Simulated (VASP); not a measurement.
# ZrTiN2 (P4/mmm) in VASP: further runs, part 3 of 3

VASP 6.6.1.

### Step 4. Single point, r2SCAN

This run uses another cell than the first one, of 10.68 Å³/atom, 1.091 times its volume.

Input file POSCAR:

```
ZrTiN2
1.0
    3.1160520505      0.0000000000      0.0000000000
    0.0000000000      3.1160520505      0.0000000000
    0.0000000000      0.0000000000      4.3993898952
Zr Ti N
1 1 2
Direct
    0.0000000000      0.0000000000      0.0000000000
    0.5000000000      0.5000000000      0.5000000000
    0.0000000000      0.0000000000      0.5000000000
    0.5000000000      0.5000000000      0.0000000000
```

Input file INCAR.step1:

```
ALGO = Normal
EDIFF = 1E-4
ENCUT = 520
GGA = PE
ISMEAR = -1
LASPH = T
LCHARG = F
LREAL = F
LWAVE = T
NBANDS = 25
NELM = 60
PREC = Accurate
SIGMA = 0.1
```

Input file INCAR.step2:

```
ALGO = Normal
EDIFF = 1E-6
ENCUT = 520
ISIF = 2
ISMEAR = -1
ISTART = 1
LASPH = T
LCHARG = T
LELF = T
LMIXTAU = T
LREAL = F
LVHAR = T
LWAVE = F
METAGGA = R2SCAN
NBANDS = 25
NELM = 60
PREC = Accurate
SIGMA = 0.1
```

Input file KPOINTS:

```
k-points
0
Gamma
  7 7 5
```

Potentials or basis: VASP PAW PBE potentials, release 64 (Zr_sv, Ti_sv, N).

The run is started by

```
> cat potpaw_PBE.64/Zr_sv/POTCAR potpaw_PBE.64/Ti_sv/POTCAR potpaw_PBE.64/N/POTCAR > POTCAR
> cp INCAR.step1 INCAR
> mpirun -np 1 vasp_std > vasp.out
> cp INCAR.step2 INCAR
> mpirun -np 1 vasp_std > vasp.out
```

OUTCAR:

```text
EDIFF = 1E-6
   ENCUT = 520
   ISIF = 2
   ISMEAR = -1
   ISTART = 1
   LASPH = T
   LREAL = F
   METAGGA = R2SCAN
   NELM = 60
   PREC = Accurate

 ion  position               nearest neighbor table
   1  0.000  0.000  0.000-   3 2.20   3 2.20   4 2.20   4 2.20   4 2.20   4 2.20   2 3.11   2 3.11
                             2 3.11   2 3.11   2 3.11   2 3.11   2 3.11   2 3.11
   2  0.500  0.500  0.500-   4 2.20   4 2.20   3 2.20   3 2.20   3 2.20   3 2.20   1 3.11   1 3.11
                             1 3.11   1 3.11   1 3.11   1 3.11   1 3.11   1 3.11
   3  0.000  0.000  0.500-   1 2.20   1 2.20   2 2.20   2 2.20   2 2.20   2 2.20
   4  0.500  0.500  0.000-   2 2.20   2 2.20   1 2.20   1 2.20   1 2.20   1 2.20

  LATTYP: Found a simple tetragonal cell.
 ALAT       =     3.1160520505
 C/A-ratio  =     1.4118473709

  Lattice vectors:

 A1 = (   3.1160520505,   0.0000000000,   0.0000000000)
 A2 = (   0.0000000000,   3.1160520505,   0.0000000000)
 A3 = (   0.0000000000,   0.0000000000,   4.3993898952)

Analysis of symmetry for initial positions (statically):
=====================================================================
 Subroutine PRICEL returns:
 Original cell was already a primitive cell.

 Routine SETGRP: Setting up the symmetry group for a
 simple tetragonal supercell.

 Subroutine GETGRP returns: Found 16 space group operations
 (whereof 16 operations were pure point group operations)
 out of a pool of 16 trial point group operations.

The static configuration has the point symmetry D_4h.

Analysis of symmetry for dynamics (positions and initial velocities):
=====================================================================
 Subroutine PRICEL returns:
 Original cell was already a primitive cell.

 Routine SETGRP: Setting up the symmetry group for a
 simple tetragonal supercell.

 Subroutine GETGRP returns: Found 16 space group operations
[... 125 lines left out ...]
   IMIX   =      4    mixing-type and parameters
     AMIX     =   0.40;   BMIX     =  1.00
     AMIX_MAG =   1.60;   BMIX_MAG =  1.00
  volume/ion in A,a.u.               =      10.68        72.07
  Fermi-wavevector in a.u.,A,eV,Ry     =   1.517169  2.867033 31.317899  2.301801
  Thomas-Fermi vector in A             =   2.626460
   LORBIT       =      0    0 simple, 1 ext, 2 COOP (PROOUT), +10 PAW based schemes
   METAGGA = R2SCAN    functional components
   LHFCALC =     F    Hartree Fock is set to
   AEXX    =    0.0000 exact exchange contribution
   IVDW    =     0    specifies the selected vdW correction
   LEPSILON=     F    determine dielectric tensor
   LRPA    =     F    only Hartree local field effects (RPA)
 non-spin polarized calculation
  energy-cutoff  :      520.00
  volume of cell :       42.72
 maximum number of plane-waves:      1163
 NGX is ok and might be reduce to    24
   NGX = 11   NGY = 11   NGZ = 17

 number of electron      33.9999999 magnetization

 Free energy of the ion-electron system (eV)
  ---------------------------------------------------
  ext. energy  EPLUGINS =         0.00000000
  ---------------------------------------------------
  free energy    TOTEN  =       -61.54949211 eV

  energy without entropy =      -61.49587869  energy(sigma->0) =      -61.52268540

 E-fermi :  12.0477     XC(G=0): -13.6022

 val. band max:       12.0127941681   @ k =   0.1429   0.1429   0.4000
 cond. band min:      12.0854205772   @ k =   0.2857   0.0000   0.0000
 fundamental gap:      0.0726264091
 Fermi energy:        12.0477015277

 k-point     1 :       0.0000    0.0000    0.0000
  band No.  band energies     occupation
      1     -48.3601      2.00000
      2     -38.9967      2.00000
      3     -23.6131      2.00000
      4     -23.5074      2.00000
      5     -23.5074      2.00000
      6     -16.5444      2.00000
[... 661 lines left out ...]
     24      17.0903      0.00000
     25      17.9872      0.00000

 [... further k-points ...]

------------------------ aborting loop because EDIFF is reached ----------------------------------------

  FORCE on cell =-STRESS in cart. coord.  units (eV):
  Direction    XX          YY          ZZ          XY          YZ          ZX
  --------------------------------------------------------------------------------------
  -------------------------------------------------------------------------------------
  Total        2.0763292      2.0763292      1.6774205      0.0000000      0.0000000      0.0000000
  in kB       77.8762331     77.8762331     62.9144886      0.0000000      0.0000000      0.0000000
  external PRESSURE =      72.8889849 kB  Pullay stress =       0.0000000 kB

 VOLUME and BASIS-vectors are now :
 -----------------------------------------------------------------------------
  energy-cutoff  :      520.00
  volume of cell :       42.72
      direct lattice vectors                 reciprocal lattice vectors
     3.116052051  0.000000000  0.000000000     0.320918901  0.000000000  0.000000000
     0.000000000  3.116052051  0.000000000     0.000000000  0.320918901  0.000000000
     0.000000000  0.000000000  4.399389895     0.000000000  0.000000000  0.227304245

 POSITION                                       TOTAL-FORCE (eV/Angst)
 -----------------------------------------------------------------------------------
      0.00000      0.00000      0.00000         0.000000      0.000000      0.000000
      1.55803      1.55803      2.19969         0.000000      0.000000      0.000000
      0.00000      0.00000      2.19969         0.000000      0.000000      0.000000
      1.55803      1.55803      0.00000         0.000000      0.000000      0.000000
 -----------------------------------------------------------------------------------
    total drift:                                0.000000     -0.000000     -0.000000

  FREE ENERGIE OF THE ION-ELECTRON SYSTEM (eV)
  ---------------------------------------------------
  free  energy   TOTEN  =       -61.5494921117 eV

  energy  without entropy=      -61.4958786898  energy(sigma->0) =      -61.52268540
```

OUTCAR.step1:

```text
EDIFF = 1E-4
   ENCUT = 520
   GGA = PE
   ISMEAR = -1
   LASPH = T
[... 903 lines left out ...]
      0.00000      0.00000      0.00000         0.000000      0.000000      0.000000
      1.55803      1.55803      2.19969         0.000000      0.000000      0.000000
      0.00000      0.00000      2.19969         0.000000      0.000000      0.000000
      1.55803      1.55803      0.00000         0.000000      0.000000      0.000000
 -----------------------------------------------------------------------------------
    total drift:                                0.000000     -0.000000     -0.000000

  FREE ENERGIE OF THE ION-ELECTRON SYSTEM (eV)
  ---------------------------------------------------
  free  energy   TOTEN  =       -39.7082354786 eV

  energy  without entropy=      -39.6542175234  energy(sigma->0) =      -39.68122650
```

OSZICAR.step1:

```text
N       E                     dE             d eps       ncg     rms          rms(c)
DAV:   1     0.385104892244E+03    0.38510E+03   -0.17832E+04  1500   0.158E+03
DAV:   2    -0.890732959200E+01   -0.39401E+03   -0.37233E+03  1648   0.457E+02
DAV:   3    -0.464469902651E+02   -0.37540E+02   -0.36745E+02  2219   0.134E+02
DAV:   4    -0.486137893325E+02   -0.21668E+01   -0.21533E+01  2137   0.271E+01
DAV:   5    -0.486684697393E+02   -0.54680E-01   -0.54671E-01  2029   0.408E+00    0.322E+01
DAV:   6    -0.406950552998E+02    0.79734E+01   -0.54149E+01  2068   0.549E+01    0.149E+01
DAV:   7    -0.401927357691E+02    0.50232E+00   -0.18783E+01  1987   0.345E+01    0.107E+01
DAV:   8    -0.397220945235E+02    0.47064E+00   -0.25740E+00  1852   0.111E+01    0.556E+00
DAV:   9    -0.397336443544E+02   -0.11550E-01   -0.38282E-01  2394   0.461E+00    0.162E+00
DAV:  10    -0.397105595335E+02    0.23085E-01   -0.23451E-01  1992   0.383E+00    0.545E-01
DAV:  11    -0.397083720550E+02    0.21875E-02   -0.21345E-02  1977   0.112E+00    0.143E-01
DAV:  12    -0.397082317220E+02    0.14033E-03   -0.12162E-03  1889   0.286E-01    0.387E-02
DAV:  13    -0.397082354786E+02   -0.37566E-05   -0.10662E-04   890   0.919E-02
   1 F= -.39708235E+02 E0= -.39681227E+02  d E =-.540180E-01
```

Wall time 45 s (1 thread of Intel Xeon Platinum 8481C at 2.70GHz (Sapphire Rapids), shared host); peak memory 0.18 GiB.

What came out:

| Quantity | Value |
| --- | --- |
| Free energy | -61.5495 eV |
| Pressure | 7.3 GPa |
| Band gap on the k mesh | none (metal or under the smearing width) |

Stress tensor (GPa, compression positive):
```
7.79 0.00 0.00
0.00 7.79 0.00
0.00 0.00 6.29
```

Caveat: the PAW data sets were made with another functional, which shifts forces and pressure a little.

### Step 5. The runs side by side

```csv
cell,gap on the mesh (eV),pressure (GPa)
"P4/mmm, 9.79 Å³/atom",none,38.5
"P4/mmm, 10.23 Å³/atom",none,21.2
"P4/mmm, 10.68 Å³/atom",none,7.3
```

Alike in all rows: task single point; level r2SCAN; potentials or basis VASP PAW PBE potentials, release 64 (Zr_sv, Ti_sv, N); no spin polarisation; k mesh 7 × 7 × 5; cutoff (eV) 520; smearing fermi-dirac 0.1 eV.

Every run on the cell as given and a fine mesh finds a metal.

Caveats: the PAW data sets were made with another functional, which shifts forces and pressure a little (some runs); the pressure on the cell as given is tens of GPa (some runs); so large a pressure means that the cell lies far from this level's equilibrium, or that cutoff or potentials fall short (some runs); the potentials were made for another functional, which shifts forces and pressure (some runs).

Absolute energies hang on the potentials; compare differences alone.
